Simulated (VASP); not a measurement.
# ScCu (P4mm) in VASP: a series of runs, part 2 of 2

VASP 6.6.1. The steps go on from the part before.

## Step 3: Single point, r2SCAN (all Cu atoms moved +0.050 Å, as atom 2 along Cartesian [0 0 1])

POSCAR reads:

```
ScCu
1.0
    3.2560000000      0.0000000000      0.0000000000
    0.0000000000      3.2560000000      0.0000000000
    0.0000000000      0.0000000000      3.2560000000
Sc Cu
1 1
Direct
    0.5000000000      0.5000000000      0.5000000000
    0.0000000000      0.0000000000      0.0153562654
```

INCAR.step1 reads:

```
SYSTEM = ScCu
ALGO     = Normal         ! electronic algorithm
EDIFF    = 1E-4           ! SCF threshold, eV
ENCUT    = 520            ! plane-wave cutoff, eV
GGA      = PE             ! functional
ISMEAR   = 0              ! smearing method
LASPH    = .TRUE.         ! aspherical terms in the spheres
LCHARG   = .FALSE.        ! write CHGCAR
LREAL    = .FALSE.        ! projectors in reciprocal space
LWAVE    = .TRUE.         ! write WAVECAR
NBANDS   = 18             ! bands
NELM     = 60             ! most SCF steps
PREC     = Accurate       ! precision mode
SIGMA    = 0.15           ! smearing width, eV
```

INCAR.step2 reads:

```
SYSTEM = ScCu
ALGO     = Normal         ! electronic algorithm
EDIFF    = 1E-7           ! SCF threshold, eV
ENCUT    = 520            ! plane-wave cutoff, eV
ISIF     = 2              ! what is computed and relaxed
ISMEAR   = 0              ! smearing method
ISTART   = 1            
LASPH    = .TRUE.         ! aspherical terms in the spheres
LCHARG   = .TRUE.         ! write CHGCAR
LELF     = .TRUE.         ! ELF
LMIXTAU  = .TRUE.       
LREAL    = .FALSE.        ! projectors in reciprocal space
LVHAR    = .TRUE.       
LWAVE    = .FALSE.        ! write WAVECAR
METAGGA  = R2SCAN         ! meta-GGA
NBANDS   = 18             ! bands
NELM     = 60             ! most SCF steps
PREC     = Accurate       ! precision mode
SIGMA    = 0.15           ! smearing width, eV
```

KPOINTS reads:

```
k-points
0
G
  14 14 14
  0 0 0
```

Potentials or basis: VASP PAW PBE potentials, release 64 (Sc_sv, Cu).

On the command line:

```
$ cat potpaw_PBE.64/Sc_sv/POTCAR potpaw_PBE.64/Cu/POTCAR > POTCAR
$ cp INCAR.step1 INCAR
$ mpirun -np 1 vasp_std > vasp.out
$ cp INCAR.step2 INCAR
$ mpirun -np 1 vasp_std > vasp.out
```

OUTCAR:

```text
SYSTEM = ScCu
   EDIFF = 1E-7
   ENCUT = 520
   ISIF = 2
   ISMEAR = 0
   ISTART = 1
   LASPH = .TRUE.
   LREAL = .FALSE.
   METAGGA = R2SCAN
   NELM = 60
   PREC = Accurate

 ion  position               nearest neighbor table
   1  0.500  0.500  0.500-   2 2.79   2 2.79   2 2.79   2 2.79   2 2.85   2 2.85   2 2.85   2 2.85

   2  0.000  0.000  0.015-   1 2.79   1 2.79   1 2.79   1 2.79   1 2.85   1 2.85   1 2.85   1 2.85

  LATTYP: Found a simple cubic cell.
 ALAT       =     3.2560000000

  Lattice vectors:

 A1 = (   3.2560000000,   0.0000000000,   0.0000000000)
 A2 = (   0.0000000000,   3.2560000000,   0.0000000000)
 A3 = (   0.0000000000,   0.0000000000,   3.2560000000)

Analysis of symmetry for initial positions (statically):
=====================================================================
 Subroutine PRICEL returns:
 Original cell was already a primitive cell.

 Routine SETGRP: Setting up the symmetry group for a
 simple cubic supercell.

 Subroutine GETGRP returns: Found  8 space group operations
 (whereof  8 operations were pure point group operations)
 out of a pool of 48 trial point group operations.

The static configuration has the point symmetry C_4v.

Analysis of symmetry for dynamics (positions and initial velocities):
=====================================================================
 Subroutine PRICEL returns:
 Original cell was already a primitive cell.

 Routine SETGRP: Setting up the symmetry group for a
 simple cubic supercell.

 Subroutine GETGRP returns: Found  8 space group operations
 (whereof  8 operations were pure point group operations)
 out of a pool of 48 trial point group operations.

The dynamic configuration has the point symmetry C_4v.

 Subroutine INISYM returns: Found  8 space group operations
 (whereof  8 operations are pure point group operations),
 and found     1 'primitive' translations

----------------------------------------------------------------------------------------

                                     Primitive cell

  volume of cell :      34.5186

[... 102 lines left out ...]
   EFERMI =   0.00;   METHOD = LEGACY
   ISMEAR =     0;   SIGMA  =   0.15  broadening in eV -4-tet -1-fermi 0-gaus
   EFERMI_NEDOS =   21; number of points for ismear=-14 and -15
   IALGO  =     38    algorithm
   IMIX   =      4    mixing-type and parameters
     AMIX     =   0.40;   BMIX     =  1.00
     AMIX_MAG =   1.60;   BMIX_MAG =  1.00
  volume/ion in A,a.u.               =      17.26       116.47
  Fermi-wavevector in a.u.,A,eV,Ry     =   1.408850  2.662340 27.005625  1.984857
  Thomas-Fermi vector in A             =   2.530966
   LORBIT       =      0    0 simple, 1 ext, 2 COOP (PROOUT), +10 PAW based schemes
   METAGGA = R2SCAN    functional components
   LHFCALC =     F    Hartree Fock is set to
   AEXX    =    0.0000 exact exchange contribution
   IVDW    =     0    specifies the selected vdW correction
   LEPSILON=     F    determine dielectric tensor
   LRPA    =     F    only Hartree local field effects (RPA)
 non-spin polarized calculation
 Gauss-broadening in eV      SIGMA  =   0.15
  energy-cutoff  :      520.00
  volume of cell :       34.52
 maximum number of plane-waves:       952
   NGX = 13   NGY = 13   NGZ = 13

 number of electron      21.9999982 magnetization

 Free energy of the ion-electron system (eV)
  ---------------------------------------------------
  ext. energy  EPLUGINS =         0.00000000
  ---------------------------------------------------
  free energy    TOTEN  =       -22.74324607 eV

  energy without entropy =      -22.72856671  energy(sigma->0) =      -22.73590639

 E-fermi :   5.4780     XC(G=0): -11.9849

 val. band max:        5.4728624967   @ k =   0.0714   0.4286   0.4286
 cond. band min:       5.4850443993   @ k =   0.2857   0.2857   0.0000
 fundamental gap:      0.0121819026
 Fermi energy:         5.4779596824

 k-point     1 :       0.0000    0.0000    0.0000
  band No.  band energies     occupation
      1     -46.3661      2.00000
      2     -23.9101      2.00000
      3     -23.9100      2.00000
      4     -23.9100      2.00000
      5      -2.0067      2.00000
      6       1.4847      2.00000
[... 481 lines left out ...]
      5      -0.6188      2.00000
      6       1.7386      2.00000
[... 10 lines left out ...]
     17      14.5998      0.00000
     18      15.3454      0.00000

 [... further k-points ...]
[... 5 lines left out ...]
  --------------------------------------------------------------------------------------
  -------------------------------------------------------------------------------------
  Total       -0.2458998     -0.2458998     -0.2367351      0.0000000      0.0000000      0.0000000
  in kB      -11.4134146    -11.4134146    -10.9880332      0.0000000      0.0000000      0.0000000
  external PRESSURE =     -11.2716208 kB  Pullay stress =       0.0000000 kB

 VOLUME and BASIS-vectors are now :
 -----------------------------------------------------------------------------
  energy-cutoff  :      520.00
  volume of cell :       34.52
      direct lattice vectors                 reciprocal lattice vectors
     3.256000000  0.000000000  0.000000000     0.307125307  0.000000000  0.000000000
     0.000000000  3.256000000  0.000000000     0.000000000  0.307125307  0.000000000
     0.000000000  0.000000000  3.256000000     0.000000000  0.000000000  0.307125307

 POSITION                                       TOTAL-FORCE (eV/Angst)
 -----------------------------------------------------------------------------------
      1.62800      1.62800      1.62800         0.000000     -0.000000      0.170771
      0.00000      0.00000      0.05000        -0.000000      0.000000     -0.170771
 -----------------------------------------------------------------------------------
    total drift:                                0.000000      0.000000      0.006068

  FREE ENERGIE OF THE ION-ELECTRON SYSTEM (eV)
  ---------------------------------------------------
  free  energy   TOTEN  =       -22.7432460680 eV

  energy  without entropy=      -22.7285667079  energy(sigma->0) =      -22.73590639
```

OUTCAR.step1:

```text
SYSTEM = ScCu
   EDIFF = 1E-4
   ENCUT = 520
   GGA = PE
   ISMEAR = 0
   LASPH = .TRUE.
   LREAL = .FALSE.
[... 725 lines left out ...]
      1.62800      1.62800      1.62800         0.000000      0.000000      0.168798
      0.00000      0.00000      0.05000         0.000000      0.000000     -0.168798
 -----------------------------------------------------------------------------------
    total drift:                                0.000000      0.000000     -0.001550

  FREE ENERGIE OF THE ION-ELECTRON SYSTEM (eV)
  ---------------------------------------------------
  free  energy   TOTEN  =       -10.5301500334 eV

  energy  without entropy=      -10.5152969995  energy(sigma->0) =      -10.52272352
```

OSZICAR.step1:

```text
N       E                     dE             d eps       ncg     rms          rms(c)
DAV:   1     0.211132078761E+03    0.21113E+03   -0.11221E+04 10672   0.166E+03
DAV:   2    -0.373531017080E+01   -0.21487E+03   -0.20973E+03 10392   0.401E+02
DAV:   3    -0.123623372526E+02   -0.86270E+01   -0.84653E+01 13636   0.112E+02
DAV:   4    -0.125003838223E+02   -0.13805E+00   -0.13770E+00 14760   0.133E+01
DAV:   5    -0.125022001319E+02   -0.18163E-02   -0.18162E-02 14460   0.127E+00    0.118E+01
DAV:   6    -0.120658518300E+02    0.43635E+00   -0.20678E+01 10708   0.956E+01    0.737E+00
DAV:   7    -0.105747654761E+02    0.14911E+01   -0.57013E+00 14034   0.459E+01    0.145E+00
DAV:   8    -0.105443463007E+02    0.30419E-01   -0.19935E-01 15020   0.415E+00    0.102E+00
DAV:   9    -0.105376345160E+02    0.67118E-02   -0.11549E-01 13436   0.722E+00    0.620E-01
DAV:  10    -0.105302077419E+02    0.74268E-02   -0.34014E-02 14290   0.385E+00    0.769E-02
DAV:  11    -0.105301500334E+02    0.57709E-04   -0.77775E-04 15128   0.469E-01
   1 F= -.10530150E+02 E0= -.10522724E+02  d E =-.148530E-01
```

It took 12 min on 1 thread of Oxide Virtual Turin-like, shared host; peak memory 0.26 GiB.

Results:

| Item | Value |
| --- | --- |
| Free energy | -22.7432 eV |
| Pressure | -1.1 GPa |
| Largest force | 0.171 eV/Å |
| Band gap on the k mesh | zero (bands 11 and 12 overlap by 2.21 eV) |

Forces in eV/Å, atoms in the order of the input:
```
Sc   0.000  0.000  0.171
Cu   0.000  0.000 -0.171
```

Caveat: the cell differs from its parent crystal (all Cu atoms moved +0.050 Å, as atom 2 along Cartesian [0 0 1]); the PAW data sets were made with another functional, which shifts forces and pressure a little.
